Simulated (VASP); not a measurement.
# TlCl (Pm-3m) in VASP: single point with PBE

Aim: the single point of TlCl with PBE.

Everything below comes from runs of VASP 6.6.1. Logs are shortened: lines on timing, memory, paths and dates and some standing lists are left out, and cuts for length are marked.

### 1 The cell of the first run

Symmetry: Pm-3m, No. 221, cubic system. The conventional cell has a = 3.938 Å, b = 3.938 Å, c = 3.938 Å, α = 90.00°, β = 90.00°, γ = 90.00°. Tl (site symmetry m-3m) has 8 Cl at 3.41 Å and 6 Tl at 3.94 Å within 4.5 Å. Cl (site symmetry m-3m) has 8 Tl at 3.41 Å and 6 Cl at 3.94 Å within 4.5 Å.

### 2 Single point, PBE (30.55 Å³/atom)

INCAR

```
SYSTEM = TlCl
  PREC = Accurate
  ENCUT = 500
  EDIFF = 1E-6
  ISMEAR = 0
  SIGMA = 0.01
  LREAL = .False.
  LASPH = .True.
  NELM = 120
  ALGO = Normal
  ISIF = 2
  LWAVE = .False.
  LCHARG = .False.
  GGA = PE
  NBANDS = 17
  GGA_COMPAT = .False.
```

KPOINTS

```
regular mesh
0
Gamma
  8 8 8
  0 0 0
```

POSCAR

```
TlCl
1.0
    3.9384513272      0.0000000000      0.0000000000
    0.0000000000      3.9384513272      0.0000000000
    0.0000000000      0.0000000000      3.9384513272
Tl Cl
1 1
Direct
    0.0000000000      0.0000000000      0.0000000000
    0.5000000000      0.5000000000      0.5000000000
```

Potentials or basis: VASP PAW PBE potentials, release 64 (Tl_d, Cl).

On the command line:

```bash
cat potpaw_PBE.64/Tl_d/POTCAR potpaw_PBE.64/Cl/POTCAR > POTCAR
mpirun -np 1 vasp_std > vasp.out
```

OUTCAR:

```text
SYSTEM = TlCl
   PREC = Accurate
   ENCUT = 500
   EDIFF = 1E-6
   ISMEAR = 0
   LREAL = .False.
   LASPH = .True.
   NELM = 120
   ISIF = 2
   GGA = PE

 ion  position               nearest neighbor table
   1  0.000  0.000  0.000-
   2  0.500  0.500  0.500-

  LATTYP: Found a simple cubic cell.
 ALAT       =     3.9384513272

  Lattice vectors:

 A1 = (   3.9384513272,   0.0000000000,   0.0000000000)
 A2 = (   0.0000000000,   3.9384513272,   0.0000000000)
 A3 = (   0.0000000000,   0.0000000000,   3.9384513272)

Analysis of symmetry for initial positions (statically):
=====================================================================
 Subroutine PRICEL returns:
 Original cell was already a primitive cell.

 Routine SETGRP: Setting up the symmetry group for a
 simple cubic supercell.

 Subroutine GETGRP returns: Found 48 space group operations
 (whereof 48 operations were pure point group operations)
 out of a pool of 48 trial point group operations.

The static configuration has the point symmetry O_h .

Analysis of symmetry for dynamics (positions and initial velocities):
=====================================================================
 Subroutine PRICEL returns:
 Original cell was already a primitive cell.

 Routine SETGRP: Setting up the symmetry group for a
 simple cubic supercell.

 Subroutine GETGRP returns: Found 48 space group operations
 (whereof 48 operations were pure point group operations)
 out of a pool of 48 trial point group operations.

The dynamic configuration has the point symmetry O_h .

 Subroutine INISYM returns: Found 48 space group operations
 (whereof 48 operations are pure point group operations),
 and found     1 'primitive' translations

----------------------------------------------------------------------------------------

                                     Primitive cell

  volume of cell :      61.0909

  direct lattice vectors                    reciprocal lattice vectors
     3.938451327  0.000000000  0.000000000     0.253906908  0.000000000  0.000000000
     0.000000000  3.938451327  0.000000000     0.000000000  0.253906908  0.000000000
     0.000000000  0.000000000  3.938451327     0.000000000  0.000000000  0.253906908

  length of vectors
     3.938451327  3.938451327  3.938451327     0.253906908  0.253906908  0.253906908

  position of ions in fractional coordinates (direct lattice)
     0.000000000  0.000000000  0.000000000
     0.500000000  0.500000000  0.500000000

  ion indices of the primitive-cell ions
   primitive index   ion index
                 1           1
                 2           2

----------------------------------------------------------------------------------------

 KPOINTS: regular mesh

Automatic generation of k-mesh.
 Grid dimensions read from file:
 generate k-points for:    8    8    8

 Generating k-lattice:

  Cartesian coordinates                     Fractional coordinates (reciprocal lattice)
     0.031738364  0.000000000  0.000000000     0.125000000  0.000000000  0.000000000
     0.000000000  0.031738364  0.000000000     0.000000000  0.125000000  0.000000000
     0.000000000  0.000000000  0.031738364     0.000000000  0.000000000  0.125000000

  Length of vectors
     0.031738364  0.031738364  0.031738364

  Shift w.r.t. Gamma in fractional coordinates (k-lattice)
     0.000000000  0.000000000  0.000000000

 Subroutine IBZKPT returns following result:
 ===========================================

 Found     35 irreducible k-points:

 Following reciprocal coordinates:
            Coordinates               Weight
  0.000000  0.000000  0.000000      1.000000
  0.125000  0.000000  0.000000      6.000000
  0.250000  0.000000  0.000000      6.000000
  0.375000  0.000000  0.000000      6.000000
  0.500000  0.000000  0.000000      3.000000
  0.125000  0.125000  0.000000     12.000000
[... 16 lines left out ...]
  0.375000  0.375000  0.125000     24.000000
  0.500000  0.375000  0.125000     24.000000
 [... further k-points ...]
   k-points           NKPTS =     35   k-points in BZ     NKDIM =     35   number of bands    NBANDS=     17
   number of dos      NEDOS =    301   number of ions     NIONS =      2
   total plane-waves  NPLWV =  27000
   dimension x,y,z NGX =    30 NGY =   30 NGZ =   30
   dimension x,y,z NGXF=    60 NGYF=   60 NGZF=   60
   ions per type =               1   1
   NGX,Y,Z   is equivalent  to a cutoff of  12.66, 12.66, 12.66 a.u.
   NGXF,Y,Z  is equivalent  to a cutoff of  25.33, 25.33, 25.33 a.u.
 SYSTEM =  TlCl
   PREC   = accura    normal or accurate (medium, high low for compatibility)
   ISTART =      0    job   : 0-new  1-cont  2-samecut
   ICHARG =      2    charge: 1-file 2-atom 10-const
   ISPIN  =      1    spin polarized calculation?
   LNONCOLLINEAR =      F non collinear calculations
   LSORBIT =      F    spin-orbit coupling
   LASPH  =      T    aspherical Exc in radial PAW
   ENCUT  =  500.0 eV  36.75 Ry    6.06 a.u.   7.18  7.18  7.18*2*pi/ulx,y,z
   NELM   =    120;   NELMIN=  2; NELMDL= -5     # of ELM steps
   EDIFF  = 0.1E-05   stopping-criterion for ELM
   LREAL  =      F    real-space projection
   EDIFFG = 0.1E-04   stopping-criterion for IOM
   NSW    =      0    number of steps for IOM
   IBRION =     -1    ionic relax: 0-MD 1-quasi-New 2-CG
   NFREE  =      0    steps in history (QN), initial steepest desc. (CG)
   ISIF   =      2    stress and relaxation
   ISYM   =      2    0-nonsym 1-usesym 2-fastsym
   POTIM  = 0.5000    time-step for ionic-motion
   TEBEG  =    0.0;   TEEND  =   0.0 temperature during run
   PSTRESS=    0.0 pullay stress
   NELECT =      20.0000    total number of electrons
   NUPDOWN=      -1.0000    fix difference up-down
   EMIN   =  10.00;   EMAX   =-10.00  energy-range for DOS
   EFERMI =   0.00;   METHOD = LEGACY
   ISMEAR =     0;   SIGMA  =   0.01  broadening in eV -4-tet -1-fermi 0-gaus
   EFERMI_NEDOS =   21; number of points for ismear=-14 and -15
   IALGO  =     38    algorithm
   IMIX   =      4    mixing-type and parameters
     AMIX     =   0.40;   BMIX     =  1.00
     AMIX_MAG =   1.60;   BMIX_MAG =  1.00
  volume/ion in A,a.u.               =      30.55       206.13
  Fermi-wavevector in a.u.,A,eV,Ry     =   1.128304  2.132185 17.321159  1.273069
  Thomas-Fermi vector in A             =   2.264993
   LORBIT       =      0    0 simple, 1 ext, 2 COOP (PROOUT), +10 PAW based schemes
   GGA     = PE    functional components
   LHFCALC =     F    Hartree Fock is set to
   AEXX    =    0.0000 exact exchange contribution
   IVDW    =     0    specifies the selected vdW correction
   LEPSILON=     F    determine dielectric tensor
   LRPA    =     F    only Hartree local field effects (RPA)
 non-spin polarized calculation
 Gauss-broadening in eV      SIGMA  =   0.01
  energy-cutoff  :      500.00
  volume of cell :       61.09
 maximum number of plane-waves:      1596
 NGX is ok and might be reduce to    30
   NGX = 15   NGY = 15   NGZ = 15

 number of electron      19.9999994 magnetization

 Free energy of the ion-electron system (eV)
  ---------------------------------------------------
  ext. energy  EPLUGINS =         0.00000000
  ---------------------------------------------------
  free energy    TOTEN  =        -6.01219936 eV

  energy without entropy =       -6.01219936  energy(sigma->0) =       -6.01219936

 E-fermi :   1.9207     XC(G=0):  -8.7500

 val. band max:        1.8560791824   @ k =   0.5000   0.0000   0.0000
 cond. band min:       4.1242152685   @ k =   0.5000   0.0000   0.0000
 fundamental gap:      2.2681360861
 Fermi energy:         1.9206762733

 k-point     1 :       0.0000    0.0000    0.0000
  band No.  band energies     occupation
      1     -11.4531      2.00000
      2      -7.9412      2.00000
      3      -7.9412      2.00000
      4      -7.7465      2.00000
      5      -7.7465      2.00000
      6      -7.7465      2.00000
[... 9 lines left out ...]
     16      13.5758      0.00000
     17      16.0026      0.00000

 k-point     2 :       0.1250    0.0000    0.0000
  band No.  band energies     occupation
      1     -11.4262      2.00000
      2      -7.9397      2.00000
      3      -7.9204      2.00000
      4      -7.7554      2.00000
      5      -7.7554      2.00000
      6      -7.7457      2.00000
[... 9 lines left out ...]
     16      14.3982      0.00000
     17      15.8188      0.00000

 k-point     3 :       0.2500    0.0000    0.0000
  band No.  band energies     occupation
      1     -11.3594      2.00000
      2      -7.9360      2.00000
      3      -7.8711      2.00000
      4      -7.7767      2.00000
      5      -7.7767      2.00000
      6      -7.7438      2.00000
[... 9 lines left out ...]
     16      14.9241      0.00000
     17      15.8233      0.00000

 k-point     4 :       0.3750    0.0000    0.0000
  band No.  band energies     occupation
      1     -11.2902      2.00000
      2      -7.9323      2.00000
      3      -7.8233      2.00000
      4      -7.7977      2.00000
      5      -7.7977      2.00000
      6      -7.7418      2.00000
[... 9 lines left out ...]
     16      13.9448      0.00000
     17      16.0365      0.00000

 k-point     5 :       0.5000    0.0000    0.0000
  band No.  band energies     occupation
      1     -11.2608      2.00000
      2      -7.9308      2.00000
      3      -7.8064      2.00000
      4      -7.8064      2.00000
      5      -7.8041      2.00000
      6      -7.7410      2.00000
[... 9 lines left out ...]
     16      15.1623      0.00000
     17      16.0425      0.00000

 k-point     6 :       0.1250    0.1250    0.0000
  band No.  band energies     occupation
      1     -11.4011      2.00000
      2      -7.9287      2.00000
      3      -7.9086      2.00000
      4      -7.7626      2.00000
      5      -7.7557      2.00000
      6      -7.7531      2.00000
[... 9 lines left out ...]
     16      14.2991      0.00000
     17      15.1585      0.00000

 k-point     7 :       0.2500    0.1250    0.0000
  band No.  band energies     occupation
      1     -11.3393      2.00000
      2      -7.9217      2.00000
      3      -7.8618      2.00000
      4      -7.7794      2.00000
      5      -7.7753      2.00000
      6      -7.7518      2.00000
[... 9 lines left out ...]
     16      14.1942      0.00000
     17      14.8312      0.00000

 k-point     8 :       0.3750    0.1250    0.0000
  band No.  band energies     occupation
      1     -11.2754      2.00000
      2      -7.9175      2.00000
      3      -7.8135      2.00000
      4      -7.7958      2.00000
      5      -7.7954      2.00000
      6      -7.7494      2.00000
[... 9 lines left out ...]
     16      14.5493      0.00000
     17      14.9595      0.00000
[... 203 lines left out ...]
      1     -11.2346      2.00000
      2      -7.8986      2.00000
      3      -7.8167      2.00000
      4      -7.7877      2.00000
      5      -7.7858      2.00000
      6      -7.7564      2.00000
[... 9 lines left out ...]
     16      14.3878      0.00000
     17      14.5609      0.00000

 k-point    20 :       0.2500    0.2500    0.1250
  band No.  band energies     occupation
      1     -11.2714      2.00000
      2      -7.8778      2.00000
      3      -7.8253      2.00000
      4      -7.7953      2.00000
      5      -7.7794      2.00000
      6      -7.7672      2.00000
[... 9 lines left out ...]
     16      14.2681      0.00000
     17      15.1147      0.00000

 k-point    21 :       0.3750    0.2500    0.1250
  band No.  band energies     occupation
      1     -11.2221      2.00000
      2      -7.8684      2.00000
      3      -7.8124      2.00000
      4      -7.7854      2.00000
      5      -7.7756      2.00000
      6      -7.7707      2.00000
[... 9 lines left out ...]
     16      13.9810      0.00000
     17      14.9412      0.00000

 k-point    22 :       0.5000    0.2500    0.1250
  band No.  band energies     occupation
      1     -11.2014      2.00000
      2      -7.8657      2.00000
      3      -7.8209      2.00000
      4      -7.7784      2.00000
      5      -7.7775      2.00000
      6      -7.7565      2.00000
[... 9 lines left out ...]
     16      13.6504      0.00000
     17      15.6871      0.00000

 k-point    23 :       0.3750    0.3750    0.1250
  band No.  band energies     occupation
      1     -11.1838      2.00000
      2      -7.8505      2.00000
      3      -7.8108      2.00000
      4      -7.7974      2.00000
      5      -7.7748      2.00000
      6      -7.7365      2.00000
[... 9 lines left out ...]
     16      13.4961      0.00000
     17      14.8984      0.00000

 k-point    24 :       0.5000    0.3750    0.1250
  band No.  band energies     occupation
      1     -11.1677      2.00000
      2      -7.8454      2.00000
      3      -7.8135      2.00000
      4      -7.7964      2.00000
      5      -7.7796      2.00000
      6      -7.7172      2.00000
[... 9 lines left out ...]
     16      13.3948      0.00000
     17      15.2027      0.00000

 [... further k-points ...]
[... 5 lines left out ...]
  --------------------------------------------------------------------------------------
  -------------------------------------------------------------------------------------
  Total       -0.2609365     -0.2609365     -0.2609365      0.0000000      0.0000000     -0.0000000
  in kB       -6.8433534     -6.8433534     -6.8433534      0.0000000      0.0000000     -0.0000000
  external PRESSURE =      -6.8433534 kB  Pullay stress =       0.0000000 kB

 VOLUME and BASIS-vectors are now :
 -----------------------------------------------------------------------------
  energy-cutoff  :      500.00
  volume of cell :       61.09
      direct lattice vectors                 reciprocal lattice vectors
     3.938451327  0.000000000  0.000000000     0.253906908  0.000000000  0.000000000
     0.000000000  3.938451327  0.000000000     0.000000000  0.253906908  0.000000000
     0.000000000  0.000000000  3.938451327     0.000000000  0.000000000  0.253906908

 POSITION                                       TOTAL-FORCE (eV/Angst)
 -----------------------------------------------------------------------------------
      0.00000      0.00000      0.00000         0.000000      0.000000      0.000000
      1.96923      1.96923      1.96923         0.000000      0.000000      0.000000
 -----------------------------------------------------------------------------------
    total drift:                                0.000000      0.000000     -0.000000

  FREE ENERGIE OF THE ION-ELECTRON SYSTEM (eV)
  ---------------------------------------------------
  free  energy   TOTEN  =        -6.0121993602 eV

  energy  without entropy=       -6.0121993602  energy(sigma->0) =       -6.01219936
```

Wall time 26 s (1 thread of Intel Xeon Platinum 8488C (Sapphire Rapids), shared host); peak memory 0.18 GiB.

Results:

```
Free energy            : -6.0122 eV
Pressure               : -0.7 GPa
Band gap on the k mesh : 2.27 eV
```

Caveat: spin-orbit coupling is left out, which moves the levels of the heavy elements.
